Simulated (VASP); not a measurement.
## CaF2 (Fluorite) with PBE + D3(BJ): from relaxation to properties

How well does PBE + D3(BJ) reproduce what experiment finds for CaF2 (Fluorite)? The cell is relaxed first, and properties follow on it. The steps: full relaxation (PBE + D3(BJ)), density, ELF and potential (PBE + D3(BJ)), band structure (PBE + D3(BJ)), density of states (PBE + D3(BJ)), zone-centre phonons (PBE + D3(BJ)), dielectric tensor and Born charges (PBE + D3(BJ)), independent-particle dielectric function (PBE + D3(BJ)), band structure (HSE06), band structure (TB-mBJ) and bands along the symmetry lines (PBE + D3(BJ)), changed input. The start is a cell from a database of measured crystal structures.

Method: PBE with D3(BJ); plane waves and PAW (Ca_sv, F), in the first sound run; inputs show where later runs differ, in VASP 6.6.1.

Experimental background.

“Microwave characterisation of CaF2 at cryogenic temperatures using a dielectric resonator technique” (2012, arxiv:1209.0110) reports for CaF2, fluorite, by TE011 dielectric resonator (Bridgman-grown crystal machined into a cylinder, 15 K): static dielectric constant (real relative permittivity at 29.25 GHz, 15 K) 6.483 ± 0.026 [Microwave value at 29.25 GHz; abstract gives 6.484 at 15 K; uncertainty dominated by …].

## 1. The structure

Before any relaxation, the start is as follows. The structure is cubic, space group Fm-3m (No. 225). Conventional cell: a = 5.462 Å, b = 5.462 Å, c = 5.462 Å, α = 90.00°, β = 90.00°, γ = 90.00°. Ca has 8 F at 2.37 Å nearest. Nearest to F lie 4 Ca at 2.37 Å. Farther neighbours and most contacts between anions are not listed.

As a file:

```
Ca F
1.0
     0.00000    2.73100    2.73100
     2.73100    0.00000    2.73100
     2.73100    2.73100    0.00000
Ca F
1 2
Cartesian
  0.0000 0.0000 0.0000
  1.3655 1.3655 1.3655
  4.0965 4.0965 4.0965
```

## 2. Full relaxation (PBE + D3(BJ))

Properties are meant for the cell that this level of theory prefers, so cell and atoms are relaxed first (ISIF = 3) until forces and stress are small; EDIFFG sets the threshold. PBE, the usual starting point, adds the gradient of the density. A dispersion term adds the long-range attraction that semilocal functionals lack. D3 with Becke-Johnson damping keeps a finite attraction at short range.

INCAR reads:

```
SYSTEM = CaF2
PREC = Accurate
ENCUT = 520
EDIFF = 1E-06
NELM = 100
ISMEAR = 0
SIGMA = 0.05
LREAL = .FALSE.
ALGO = Normal
GGA = PE
IVDW = 12
NBANDS = 18
LORBIT = 11
LWAVE = .FALSE.
LCHARG = .FALSE.
KPAR = 2
IBRION = 2
NSW = 60
ISIF = 3
EDIFFG = -0.01
```

POSCAR reads:

```
CaF2
1.0
    0.0000000000      2.7310000000      2.7310000000
    2.7310000000      0.0000000000      2.7310000000
    2.7310000000      2.7310000000      0.0000000000
Ca F
1 2
Direct
    0.0000000000      0.0000000000      0.0000000000
    0.2500000000      0.2500000000      0.2500000000
    0.7500000000      0.7500000000      0.7500000000
```

KPOINTS reads:

```
Automatic mesh
0
Gamma
8 8 8
0 0 0
```

The projector-augmented-wave data sets are Ca_sv and F (PBE family, release 64).

On the command line:

```sh
$ mpirun -np 2 vasp_std
```

Output:

```text
[banner, memory and clock lines left out]
running    2 mpi-ranks, on    1 nodes
 distrk:  each k-point on    1 cores,    2 groups
 distr:  one band on    1 cores,    1 groups

 POSCAR found type information on POSCAR CaF
 POSCAR found :  2 types and       3 ions
 LDA part: xc-table for (Slater+PW92), standard interpolation
 POSCAR, INCAR and KPOINTS ok, starting setup
 FFT: planning ... GRIDC
 FFT: planning ... GRID_SOFT
 FFT: planning ... GRID
 WAVECAR not read
 entering main loop
       N       E                     dE             d eps       ncg     rms          rms(c)
DAV:   1     0.219023406327E+03    0.21902E+03   -0.13778E+04  1044   0.135E+03
DAV:   2    -0.742566937522E+01   -0.22645E+03   -0.22089E+03  1286   0.361E+02
DAV:   3    -0.182638188523E+02   -0.10838E+02   -0.10796E+02  1152   0.846E+01
DAV:   4    -0.186292260630E+02   -0.36541E+00   -0.36516E+00  1674   0.124E+01
DAV:   5    -0.186330205202E+02   -0.37945E-02   -0.37942E-02  1186   0.135E+00    0.802E+00
DAV:   6    -0.173035442636E+02    0.13295E+01   -0.60526E+00  1082   0.170E+01    0.305E+00
DAV:   7    -0.173057840828E+02   -0.22398E-02   -0.15216E-01  1260   0.359E+00    0.169E+00
DAV:   8    -0.173247056533E+02   -0.18922E-01   -0.38094E-02  1198   0.214E+00    0.184E-01
DAV:   9    -0.173281727522E+02   -0.34671E-02   -0.75941E-03  1290   0.634E-01    0.137E-01
DAV:  10    -0.173289180502E+02   -0.74530E-03   -0.13365E-03  1122   0.289E-01    0.191E-02
DAV:  11    -0.173289421597E+02   -0.24110E-04   -0.60575E-05  1410   0.659E-02    0.115E-02
DAV:  12    -0.173289479323E+02   -0.57725E-05   -0.15519E-05  1300   0.370E-02    0.410E-03
DAV:  13    -0.173289477799E+02    0.15235E-06   -0.42568E-06  1316   0.172E-02
   1 F= -.17798585E+02 E0= -.17798585E+02  d E =-.177986E+02
 curvature:   0.00 expect dE= 0.000E+00 dE for cont linesearch  0.000E+00
 trial: gam= 0.00000 g(F)=  0.139E-47 g(S)=  0.146E-02 ort = 0.000E+00 (trialstep = 0.100E+01)
 search vector abs. value=  0.146E-02
 bond charge predicted
       N       E                     dE             d eps       ncg     rms          rms(c)
DAV:   1    -0.173489831576E+02   -0.20035E-01   -0.34808E-01  1202   0.557E+00    0.957E-01
DAV:   2    -0.173349524674E+02    0.14031E-01   -0.62211E-02  1150   0.191E+00    0.246E-01
DAV:   3    -0.173335910587E+02    0.13614E-02   -0.25475E-03  1484   0.584E-01    0.103E-01
DAV:   4    -0.173333928595E+02    0.19820E-03   -0.14304E-03  1612   0.279E-01    0.348E-02
DAV:   5    -0.173333956172E+02   -0.27577E-05   -0.20037E-05  1170   0.425E-02    0.343E-02
DAV:   6    -0.173334181917E+02   -0.22574E-04   -0.24139E-05  1774   0.274E-02    0.238E-02
DAV:   7    -0.173334221902E+02   -0.39985E-05   -0.25493E-05  1572   0.477E-02    0.116E-02
DAV:   8    -0.173334219465E+02    0.24368E-06   -0.20702E-06  1106   0.132E-02
   2 F= -.17799104E+02 E0= -.17799104E+02  d E =-.518444E-03
 trial-energy change:   -0.000518  1 .order   -0.000537   -0.001456    0.000383
 step:   0.7817(harm=  0.7919)  dis= 0.00000  next Energy=   -17.799146 (dE=-0.560E-03)
 bond charge predicted
       N       E                     dE             d eps       ncg     rms          rms(c)
DAV:   1    -0.173333146546E+02    0.10754E-03   -0.16279E-02  1208   0.120E+00    0.207E-01
DAV:   2    -0.173326507436E+02    0.66391E-03   -0.29066E-03  1128   0.415E-01    0.544E-02
DAV:   3    -0.173325836607E+02    0.67083E-04   -0.12318E-04  1528   0.127E-01    0.223E-02
DAV:   4    -0.173325745829E+02    0.90778E-05   -0.60782E-05  1620   0.587E-02    0.700E-03
DAV:   5    -0.173325751245E+02   -0.54165E-06   -0.83549E-07   830   0.916E-03
   3 F= -.17799116E+02 E0= -.17799116E+02  d E =-.530870E-03
 curvature:  -0.39 expect dE=-0.653E-07 dE for cont linesearch -0.653E-07
 trial: gam=-0.01054 g(F)=  0.686E-48 g(S)=  0.165E-06 ort = 0.155E-04 (trialstep = 0.956E+00)
 search vector abs. value=  0.119E-09
 reached required accuracy - stopping structural energy minimisation
```

Wall time 12 s (2 MPI ranks of Intel Xeon 6975P-C (Granite Rapids), shared host); peak memory 0.35 GiB; 22 s of CPU time.

Lines that name or quote the potential files are left out of all logs, and their timing lines are given in words.

Parts of OUTCAR (step 2):

```text
ion  position               nearest neighbor table
   1  0.000  0.000  0.000-   3 2.37   3 2.37   3 2.37   2 2.37   3 2.37   2 2.37   2 2.37   2 2.37

  LATTYP: Found a face centered cubic cell.
 ALAT       =     5.4620000000

 Subroutine GETGRP returns: Found 48 space group operations
 (whereof 48 operations were pure point group operations)

The static configuration has the point symmetry O_h .

 Found     29 irreducible k-points:

   k-points           NKPTS =     29   k-points in BZ     NKDIM =     29   number of bands    NBANDS=     18

   dimension x,y,z NGX =    30 NGY =   30 NGZ =   30
   dimension x,y,z NGXF=    60 NGYF=   60 NGZF=   60

   ENCUT  =  520.0 eV  38.22 Ry    6.18 a.u.   7.18  7.18  7.18*2*pi/ulx,y,z

   NELECT =      24.0000    total number of electrons

 k-points in reciprocal lattice and weights: Automatic mesh
   0.00000000  0.00000000  0.00000000       0.002
   0.12500000  0.00000000  0.00000000       0.016
   0.25000000  0.00000000  0.00000000       0.016
   0.37500000  0.00000000  0.00000000       0.016
   0.50000000  0.00000000  0.00000000       0.008
   0.12500000  0.12500000  0.00000000       0.012
   0.25000000  0.12500000  0.00000000       0.047
   0.37500000  0.12500000  0.00000000       0.047
   0.50000000  0.12500000  0.00000000       0.047
[...]
-0.37500000  0.50000000  0.12500000       0.023
  -0.25000000  0.50000000  0.25000000       0.012

 Edisp (eV)   -0.46568

 average (electrostatic) potential at core
       1 -45.8994       2 -76.8669       3 -76.8669

 E-fermi :  -0.7214

 k-point     1 :       0.0000    0.0000    0.0000
  band No.  band energies     occupation
    ...
      8      -3.0913      2.00000
      9      -3.0913      2.00000
     10      -1.2571      2.00000
     11      -1.2571      2.00000
     12      -1.2571      2.00000
     13       6.2382      0.00000
     14       8.1353      0.00000
     15       8.1353      0.00000
     16      10.1718      0.00000
     17      10.1718      0.00000
    ...

 k-point     2 :       0.1250    0.0000    0.0000
  band No.  band energies     occupation
    ...
      8      -3.0218      2.00000
      9      -2.9658      2.00000
     10      -1.4364      2.00000
     11      -1.3278      2.00000
     12      -1.3278      2.00000
     13       6.6365      0.00000
     14       8.1674      0.00000
     15       8.1674      0.00000
     16      10.0240      0.00000
     17      10.1326      0.00000
    ...

 k-point     3 :       0.2500    0.0000    0.0000
  band No.  band energies     occupation
    ...
      8      -2.8392      2.00000
      9      -2.6684      2.00000
     10      -1.8127      2.00000
     11      -1.5082      2.00000
     12      -1.5082      2.00000
     13       7.5403      0.00000
     14       8.2437      0.00000
     15       8.2437      0.00000
     16       9.7888      0.00000
     17      10.0380      0.00000
    ...

 Edisp (eV)   -0.46654

  Total       0.00185     0.00185     0.00185     0.00000    -0.00000     0.00000
  in kB       0.07232     0.07232     0.07232     0.00000    -0.00000     0.00000
  external pressure =        0.07 kB  Pullay stress =        0.00 kB

  energy-cutoff  :      520.00
  volume of cell :       41.01
      direct lattice vectors                 reciprocal lattice vectors
    -0.000000000  2.736964287  2.736964287    -0.182684152  0.182684152  0.182684152
     2.736964287 -0.000000000  2.736964287     0.182684152 -0.182684152  0.182684152
     2.736964287  2.736964287 -0.000000000     0.182684152  0.182684152 -0.182684152

 POSITION                                       TOTAL-FORCE (eV/Angst)
 -----------------------------------------------------------------------------------
      0.00000     -0.00000      0.00000         0.000000     -0.000000      0.000000
      1.36848      1.36848      1.36848         0.000000      0.000000      0.000000
      4.10545      4.10545      4.10545        -0.000000     -0.000000     -0.000000
 -----------------------------------------------------------------------------------
    total drift:                                0.000000     -0.000000      0.000000

  FREE ENERGIE OF THE ION-ELECTRON SYSTEM (eV)
  ---------------------------------------------------
  free  energy   TOTEN  =       -17.7991160389 eV

  energy  without entropy=      -17.7991160389  energy(sigma->0) =      -17.79911604

 reached required accuracy - stopping structural energy minimisation

 total charge
# of ion       s       p       d       tot
------------------------------------------
    1        2.020   5.869   0.213   8.103
    2        1.734   4.389   0.000   6.123
    3        1.734   4.389   0.000   6.123
--------------------------------------------------
tot          5.488  14.648   0.213  20.349

[... 3 further parts left out ...]
```

CONTCAR:

```
CaF2
   1.00000000000000
    -0.0000000000000000    2.7369642867196253    2.7369642867196253
     2.7369642867196253   -0.0000000000000000    2.7369642867196253
     2.7369642867196253    2.7369642867196253   -0.0000000000000000
  Ca              F
     1     2
Direct
     0.0000000000000000    0.0000000000000000    0.0000000000000000
     0.2500000000000000    0.2500000000000000    0.2500000000000000
     0.7500000000000000    0.7500000000000000    0.7500000000000000
```

The gap is read on the k-mesh alone, so it is an upper bound where the band edges lie off the mesh. The run keeps the 48 symmetry operations of its start, so it cannot find a distortion of lower symmetry.

Relaxation path:

```
step  energy less that of the first step (eV)  largest force (eV/Å)  pressure (GPa)  volume (Å³)
   1                                   0.0000                0.0000            0.68        40.74
   2                                  -0.0005                0.0000           -0.18        41.08
   3                                  -0.0005                0.0000            0.01        41.01
```

```
conventional cell, symmetrised  before  after  change
                         a (Å)   5.462  5.474  +0.2 %
                         b (Å)   5.462  5.474  +0.2 %
                         c (Å)   5.462  5.474  +0.2 %
              volume (Å³/atom)   13.58  13.67  +0.7 %
```

The relaxed structure:

```
Ca F
1.0
     0.00000    2.73696    2.73696
     2.73696    0.00000    2.73696
     2.73696    2.73696    0.00000
Ca F
1 2
Direct
  0.00000 0.00000 0.00000
  0.25000 0.25000 0.25000
  0.75000 0.75000 0.75000
```

This step gave:

| Item | Value |
| --- | --- |
| electrons | 24 |
| bands | 18 |
| irreducible k-points | 29 |
| symmetry operations | 48 |
| free energy (TOTEN) | -17.80 eV |
| Fermi energy | -0.7214 eV |
| pressure | 0.007232 GPa |
| metallic | no |
| valence top at k | 0.5, 0.5, 0 |
| conduction bottom at k | 0, 0, 0 |
| least direct gap at k | 0, 0, 0 |
| SCF cycles over all ionic steps | 26 |
| gap on the k-mesh | 7.240 eV |
| least direct gap on the k-mesh | 7.495 eV |

It ends with forces that vanish by symmetry and a pressure of 0.01 GPa. The volume lies +0.7 % from that of the database's start.

[end of part 1 of 8]

[Lines on the potential files, build, host, timing and source positions are cut from VASP's logs without a mark.]

[Logs are printed without paths, hosts, clocks, repeated set-up lines and the standing remarks that a program may print on its own settings, such as how far it seeks lower states.]

[Hosts, paths, dates, database ids (printed as entryN), source tags and the programs' standing remarks are cut or masked in the printed files.]

[A measured line is paired with the nearest computed mode of its activity, which favours agreement.]

[In band tables of VASP the shares of atoms and orbitals are scaled to a sum of 1 inside the atoms' spheres.]
